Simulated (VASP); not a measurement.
# IrOs (P-6m2) in VASP: further runs

The runs below take IrOs through single point, with PBEsol.

Program: VASP 6.6.1. These are calculated values, not measurements. Logs are shortened: lines on timing, memory, paths and dates and some standing lists are left out, and cuts for length are marked.

### Step 1. The cell of the first run

It takes space group P-6m2 (No. 187, hexagonal). Conventional cell: a = 2.744 Å, b = 2.744 Å, c = 4.361 Å, α = 90.00°, β = 90.00°, γ = 120.00°. Os (site symmetry -6m2) has 6 Ir at 2.70 Å and 6 Os at 2.74 Å within 3.6 Å. Within 3.6 Å of Ir (site symmetry -6m2) lie 6 Os at 2.70 Å and 6 Ir at 2.74 Å.

### Step 2. Single point, PBEsol, collinear spin

The input, INCAR:

```
SYSTEM = IrOs
PREC = Accurate
ENCUT = 520
EDIFF = 1E-6
ISMEAR = -1
SIGMA = 0.05
LREAL = .FALSE.
LASPH = .TRUE.
NELM = 150
ALGO = Normal
ISIF = 2
LWAVE = .FALSE.
LCHARG = .FALSE.
ISPIN = 2
MAGMOM = 0.4 0.4
LORBIT = 11
NUPDOWN = 0.8
LMAXMIX = 4
GGA = PS
NBANDS = 20
```

The input, KPOINTS:

```
regular mesh
0
G
  14 14 8
  0 0 0
```

The input, POSCAR:

```
IrOs
1.0
    2.7436214815      0.0000000000      0.0000000000
   -1.3718107407      2.3760459013      0.0000000000
    0.0000000000      0.0000000000      4.3608830100
Os Ir
1 1
Direct
    0.0000000000      0.0000000000      0.0000000000
    0.3333333333      0.6666666667      0.5000000000
```

Potentials or basis: VASP PAW PBE potentials, release 64 (Os, Ir).

Run with:

```console
cat potpaw_PBE.64/Os/POTCAR potpaw_PBE.64/Ir/POTCAR > POTCAR
mpirun -np 1 vasp_std > vasp.out
```

OUTCAR:

```text
SYSTEM = IrOs
   PREC = Accurate
   ENCUT = 520
   EDIFF = 1E-6
   ISMEAR = -1
   LREAL = .FALSE.
   LASPH = .TRUE.
   NELM = 150
   ISIF = 2
   ISPIN = 2
   LORBIT = 11
   NUPDOWN = 0.8
   GGA = PS

 ion  position               nearest neighbor table
   1  0.000  0.000  0.000-   2 2.70   2 2.70   2 2.70   2 2.70   2 2.70   2 2.70
   2  0.333  0.667  0.500-   1 2.70   1 2.70   1 2.70   1 2.70   1 2.70   1 2.70

  LATTYP: Found a hexagonal cell.
 ALAT       =     2.7436214815
 C/A-ratio  =     1.5894623363

  Lattice vectors:

 A1 = (   2.7436214815,   0.0000000000,   0.0000000000)
 A2 = (  -1.3718107407,   2.3760459013,   0.0000000000)
 A3 = (   0.0000000000,   0.0000000000,   4.3608830100)

Analysis of symmetry for initial positions (statically):
=====================================================================
 Subroutine PRICEL returns:
 Original cell was already a primitive cell.

 Routine SETGRP: Setting up the symmetry group for a
 hexagonal supercell.

 Subroutine GETGRP returns: Found 12 space group operations
 (whereof 12 operations were pure point group operations)
 out of a pool of 24 trial point group operations.

The static configuration has the point symmetry D_3h.

Analysis of symmetry for dynamics (positions and initial velocities):
=====================================================================
 Subroutine PRICEL returns:
 Original cell was already a primitive cell.

 Routine SETGRP: Setting up the symmetry group for a
 hexagonal supercell.

 Subroutine GETGRP returns: Found 12 space group operations
 (whereof 12 operations were pure point group operations)
 out of a pool of 24 trial point group operations.

The dynamic configuration has the point symmetry D_3h.

Analysis of structural, dynamic, and magnetic symmetry:
=====================================================================
 Subroutine PRICEL returns:
 Original cell was already a primitive cell.

 Routine SETGRP: Setting up the symmetry group for a
 hexagonal supercell.

 Subroutine GETGRP returns: Found 12 space group operations
 (whereof 12 operations were pure point group operations)
 out of a pool of 24 trial point group operations.

The overall configuration has the point symmetry D_3h.

 Subroutine INISYM returns: Found 12 space group operations
 (whereof 12 operations are pure point group operations),
 and found     1 'primitive' translations

----------------------------------------------------------------------------------------

                                     Primitive cell

[... 106 lines left out ...]
   EFERMI_NEDOS =   21; number of points for ismear=-14 and -15
   IALGO  =     38    algorithm
   IMIX   =      4    mixing-type and parameters
     AMIX     =   0.40;   BMIX     =  1.00
     AMIX_MAG =   1.60;   BMIX_MAG =  1.00
  volume/ion in A,a.u.               =      14.21        95.92
  Fermi-wavevector in a.u.,A,eV,Ry     =   1.379240  2.606387 25.882420  1.902304
  Thomas-Fermi vector in A             =   2.504228
   LORBIT       =     11    0 simple, 1 ext, 2 COOP (PROOUT), +10 PAW based schemes
   GGA     = PS    functional components
   LHFCALC =     F    Hartree Fock is set to
   AEXX    =    0.0000 exact exchange contribution
   IVDW    =     0    specifies the selected vdW correction
   LEPSILON=     F    determine dielectric tensor
   LRPA    =     F    only Hartree local field effects (RPA)
 spin polarized calculation
  energy-cutoff  :      520.00
  volume of cell :       28.43
 maximum number of plane-waves:       780
   NGX = 11   NGY = 11   NGZ = 17

 number of electron      17.0000000 magnetization       0.8000000

 Free energy of the ion-electron system (eV)
  ---------------------------------------------------
  ext. energy  EPLUGINS =         0.00000000
  ---------------------------------------------------
  free energy    TOTEN  =       -21.84679308 eV

  energy without entropy =      -21.82986840  energy(sigma->0) =      -21.83833074

 E-fermi :   9.4363     XC(G=0): -14.0669

 val. band max:       10.1398045785   @ k =   0.3571   0.2857   0.2500
 cond. band min:       9.4460714740   @ k =   0.4286   0.0714   0.3750
 fundamental gap:     -0.6937331045
 Fermi energy:        10.1405003665

 spin component 1

 k-point     1 :       0.0000    0.0000    0.0000
  band No.  band energies     occupation
      1      -1.4443      1.00000
      2       1.6563      1.00000
      3       5.9495      1.00000
      4       5.9495      1.00000
      5       6.2577      1.00000
      6       7.0723      1.00000
[... 541 lines left out ...]
     19      25.5905      0.00000
     20      35.2903      0.00000

 [... further k-points ...]

 spin component 2

 k-point     1 :       0.0000    0.0000    0.0000
  band No.  band energies     occupation
      1      -1.3275      1.00000
      2       1.8564      1.00000
      3       6.2117      1.00000
      4       6.2117      1.00000
      5       6.5202      1.00000
      6       7.3445      1.00000
[... 541 lines left out ...]
     19      25.7390      0.00000
     20      35.4341      0.00000

 [... further k-points ...]
[... 5 lines left out ...]
  --------------------------------------------------------------------------------------
  -------------------------------------------------------------------------------------
  Total       -0.8145534     -0.8145534     -0.5243494     -0.0000000      0.0000000      0.0000000
  in kB      -45.9067663    -45.9067663    -29.5513875     -0.0000000      0.0000000      0.0000000
  external PRESSURE =     -40.4549734 kB  Pullay stress =       0.0000000 kB

 VOLUME and BASIS-vectors are now :
 -----------------------------------------------------------------------------
  energy-cutoff  :      520.00
  volume of cell :       28.43
      direct lattice vectors                 reciprocal lattice vectors
     2.743621481  0.000000000  0.000000000     0.364481765  0.210433645  0.000000000
    -1.371810741  2.376045901  0.000000000     0.000000000  0.420867290  0.000000000
     0.000000000  0.000000000  4.360883010     0.000000000  0.000000000  0.229311357

 POSITION                                       TOTAL-FORCE (eV/Angst)
 -----------------------------------------------------------------------------------
      0.00000      0.00000      0.00000        -0.000000     -0.000000      0.000000
     -0.00000      1.58403      2.18044         0.000000      0.000000      0.000000
 -----------------------------------------------------------------------------------
    total drift:                                0.000000     -0.000000     -0.000000

  FREE ENERGIE OF THE ION-ELECTRON SYSTEM (eV)
  ---------------------------------------------------
  free  energy   TOTEN  =       -21.8467930821 eV

  energy  without entropy=      -21.8298683956  energy(sigma->0) =      -21.83833074

 total charge

# of ion       s       p       d       tot
------------------------------------------
    1        0.639   0.736   5.987   7.362
    2        0.680   0.778   6.975   8.433
--------------------------------------------------
tot          1.318   1.515  12.962  15.795

 magnetization (x)

# of ion       s       p       d       tot
------------------------------------------
    1        0.003   0.008   0.399   0.410
    2        0.001   0.006   0.365   0.372
--------------------------------------------------
tot          0.005   0.013   0.764   0.782
```

Wall time 44 s (1 thread of Intel Xeon 6975P-C (Granite Rapids), shared host); peak memory 0.22 GiB.

Results:

| Quantity | Value |
| --- | --- |
| Free energy | -21.8468 eV |
| Pressure | -4.0 GPa |
| Net moment | 0.80 μB per cell |
| Site moments | Os +0.41; Ir +0.37 μB |
| Valence electrons inside the program's atomic spheres | Os 7.36; Ir 8.43 |

Caveat: the cell stands under tension; the PAW data sets were made with another functional, which shifts forces and pressure a little; spin-orbit coupling is left out, which moves the levels of the heavy elements; the total moment is fixed, so each spin has its own Fermi level and the state may be an excited one.

### Step 3. Single point, PBEsol, collinear spin

The input, INCAR:

```
SYSTEM = IrOs
ALGO = Normal
EDIFF = 1E-7
ENCUT = 520
GGA = PS
ISIF = 2
ISMEAR = -1
ISPIN = 2
LASPH = .TRUE.
LCHARG = .TRUE.
LELF = .TRUE.
LMAXMIX = 4
LORBIT = 11
LREAL = .FALSE.
LVHAR = .TRUE.
LWAVE = .FALSE.
MAGMOM = 0.6 0.6
NBANDS = 20
NELM = 150
NUPDOWN = 1.2
PREC = Accurate
SIGMA = 0.05
```

The input, KPOINTS:

```
k-points
0
G
  14 14 8
  0 0 0
```

POSCAR is that of step 2.

Potentials or basis: VASP PAW PBE potentials, release 64 (Os, Ir).

Run with:

```console
cat potpaw_PBE.64/Os/POTCAR potpaw_PBE.64/Ir/POTCAR > POTCAR
mpirun -np 1 vasp_std > vasp.out
```

It took 56 s on 1 thread of Intel Xeon 6975P-C (Granite Rapids), shared host; peak memory 0.23 GiB.

It converged, with:

```
Free energy                                           : -21.6736 eV
Pressure                                              : -1.8 GPa
Net moment                                            : 1.20 μB per cell
Site moments                                          : Os +0.61; Ir +0.56 μB
Valence electrons inside the program's atomic spheres : Os 7.36; Ir 8.44
```

Stress tensor (GPa, compression positive):
```
-2.27  0.00  0.00
 0.00 -2.27  0.00
 0.00  0.00 -0.95
```

Caveat: the PAW data sets were made with another functional, which shifts forces and pressure a little; spin-orbit coupling is left out, which moves the levels of the heavy elements; the total moment is fixed, so each spin has its own Fermi level and the state may be an excited one.

### Step 4. Single point, PBEsol, collinear spin

The input, INCAR:

```
SYSTEM = IrOs
PREC = Accurate
ENCUT = 520
EDIFF = 1E-6
ISMEAR = -1
SIGMA = 0.05
LREAL = .False.
LASPH = .True.
NELM = 150
ALGO = Normal
ISIF = 2
LWAVE = .False.
LCHARG = .True.
ISPIN = 2
MAGMOM = 0.9 0.9
LORBIT = 11
NUPDOWN = 1.8
LMAXMIX = 4
GGA = PS
LELF = .True.
LVHAR = .True.
NBANDS = 20
```

The input, KPOINTS:

```
regular mesh
0
Gamma
  14 14 8
  0 0 0
```

POSCAR is that of step 3.

Potentials or basis: VASP PAW PBE potentials, release 64 (Os, Ir).

Run with:

```console
cat potpaw_PBE.64/Os/POTCAR potpaw_PBE.64/Ir/POTCAR > POTCAR
mpirun -np 1 vasp_std > vasp.out
```

OUTCAR:

```text
SYSTEM = IrOs
   PREC = Accurate
   ENCUT = 520
   EDIFF = 1E-6
   ISMEAR = -1
   LREAL = .False.
   LASPH = .True.
   NELM = 150
   ISIF = 2
   ISPIN = 2
   LORBIT = 11
   NUPDOWN = 1.8
   GGA = PS

 ion  position               nearest neighbor table
   1  0.000  0.000  0.000-   2 2.70   2 2.70   2 2.70   2 2.70   2 2.70   2 2.70
   2  0.333  0.667  0.500-   1 2.70   1 2.70   1 2.70   1 2.70   1 2.70   1 2.70

  LATTYP: Found a hexagonal cell.
 ALAT       =     2.7436214815
 C/A-ratio  =     1.5894623363

  Lattice vectors:

 A1 = (   2.7436214815,   0.0000000000,   0.0000000000)
 A2 = (  -1.3718107407,   2.3760459013,   0.0000000000)
 A3 = (   0.0000000000,   0.0000000000,   4.3608830100)

Analysis of symmetry for initial positions (statically):
=====================================================================
 Subroutine PRICEL returns:
 Original cell was already a primitive cell.

 Routine SETGRP: Setting up the symmetry group for a
 hexagonal supercell.

 Subroutine GETGRP returns: Found 12 space group operations
 (whereof 12 operations were pure point group operations)
 out of a pool of 24 trial point group operations.
[... 742 lines left out ...]
  band No.  band energies     occupation
      1      -1.2442      1.00000
      2       2.0002      1.00000
      3       6.4236      1.00000
      4       6.4236      1.00000
      5       6.7195      1.00000
      6       7.5386      1.00000
[... 541 lines left out ...]
     19      25.8647      0.00000
     20      35.5355      0.00000

 [... further k-points ...]
[... 5 lines left out ...]
  --------------------------------------------------------------------------------------
  -------------------------------------------------------------------------------------
  Total        0.4337021      0.4337021      0.8611464      0.0000000      0.0000000      0.0000000
  in kB       24.4426719     24.4426719     48.5326626      0.0000000      0.0000000      0.0000000
  external PRESSURE =      32.4726688 kB  Pullay stress =       0.0000000 kB

 VOLUME and BASIS-vectors are now :
 -----------------------------------------------------------------------------
  energy-cutoff  :      520.00
  volume of cell :       28.43
      direct lattice vectors                 reciprocal lattice vectors
     2.743621481  0.000000000  0.000000000     0.364481765  0.210433645  0.000000000
    -1.371810741  2.376045901  0.000000000     0.000000000  0.420867290  0.000000000
     0.000000000  0.000000000  4.360883010     0.000000000  0.000000000  0.229311357

 POSITION                                       TOTAL-FORCE (eV/Angst)
 -----------------------------------------------------------------------------------
      0.00000      0.00000      0.00000        -0.000000      0.000000      0.000000
     -0.00000      1.58403      2.18044         0.000000     -0.000000      0.000000
 -----------------------------------------------------------------------------------
    total drift:                               -0.000000      0.000000     -0.000000

  FREE ENERGIE OF THE ION-ELECTRON SYSTEM (eV)
  ---------------------------------------------------
  free  energy   TOTEN  =       -21.2802669805 eV

  energy  without entropy=      -21.2640021926  energy(sigma->0) =      -21.27213459

 total charge

# of ion       s       p       d       tot
------------------------------------------
    1        0.640   0.728   5.997   7.365
    2        0.683   0.767   6.992   8.442
--------------------------------------------------
tot          1.323   1.495  12.988  15.807

 magnetization (x)

# of ion       s       p       d       tot
------------------------------------------
    1        0.008   0.028   0.895   0.931
    2        0.004   0.022   0.799   0.825
--------------------------------------------------
tot          0.011   0.050   1.694   1.756
```

Wall time 58 s (1 thread of Intel Xeon 6975P-C (Granite Rapids), shared host); peak memory 0.23 GiB.

Results:

```yaml
Free_energy: -21.2803 eV
Pressure: 3.2 GPa
Net_moment: 1.80 μB per cell
Site_moments: Os +0.93; Ir +0.82 μB
Valence_electrons_inside_the_program's_atomic_spheres: Os 7.37; Ir 8.44
```

Caveat: the cell stands under pressure; the PAW data sets were made with another functional, which shifts forces and pressure a little; spin-orbit coupling is left out, which moves the levels of the heavy elements; the total moment is fixed, so each spin has its own Fermi level and the state may be an excited one.

### Step 5. Summary

```tsv
fixed moment (μB)	pressure (GPa)	moment (μB)
0.8	-4.0	0.80
1.2	-1.8	1.20
1.8	3.2	1.80
```

Alike in all rows: task single point; level PBEsol; potentials or basis VASP PAW PBE potentials, release 64 (Os, Ir); spin collinear; cell as given; k mesh 14 × 14 × 8; cutoff (eV) 520; smearing fermi-dirac 0.05 eV.

Caveats: the PAW data sets were made with another functional, which shifts forces and pressure a little; spin-orbit coupling is left out, which moves the levels of the heavy elements; the total moment is fixed, so each spin has its own Fermi level and the state may be an excited one; the cell stands under tension (at least some runs); the cell stands under pressure (at least some runs).

Total energies depend on the potentials used, so only differences within one code and one set of settings carry meaning.
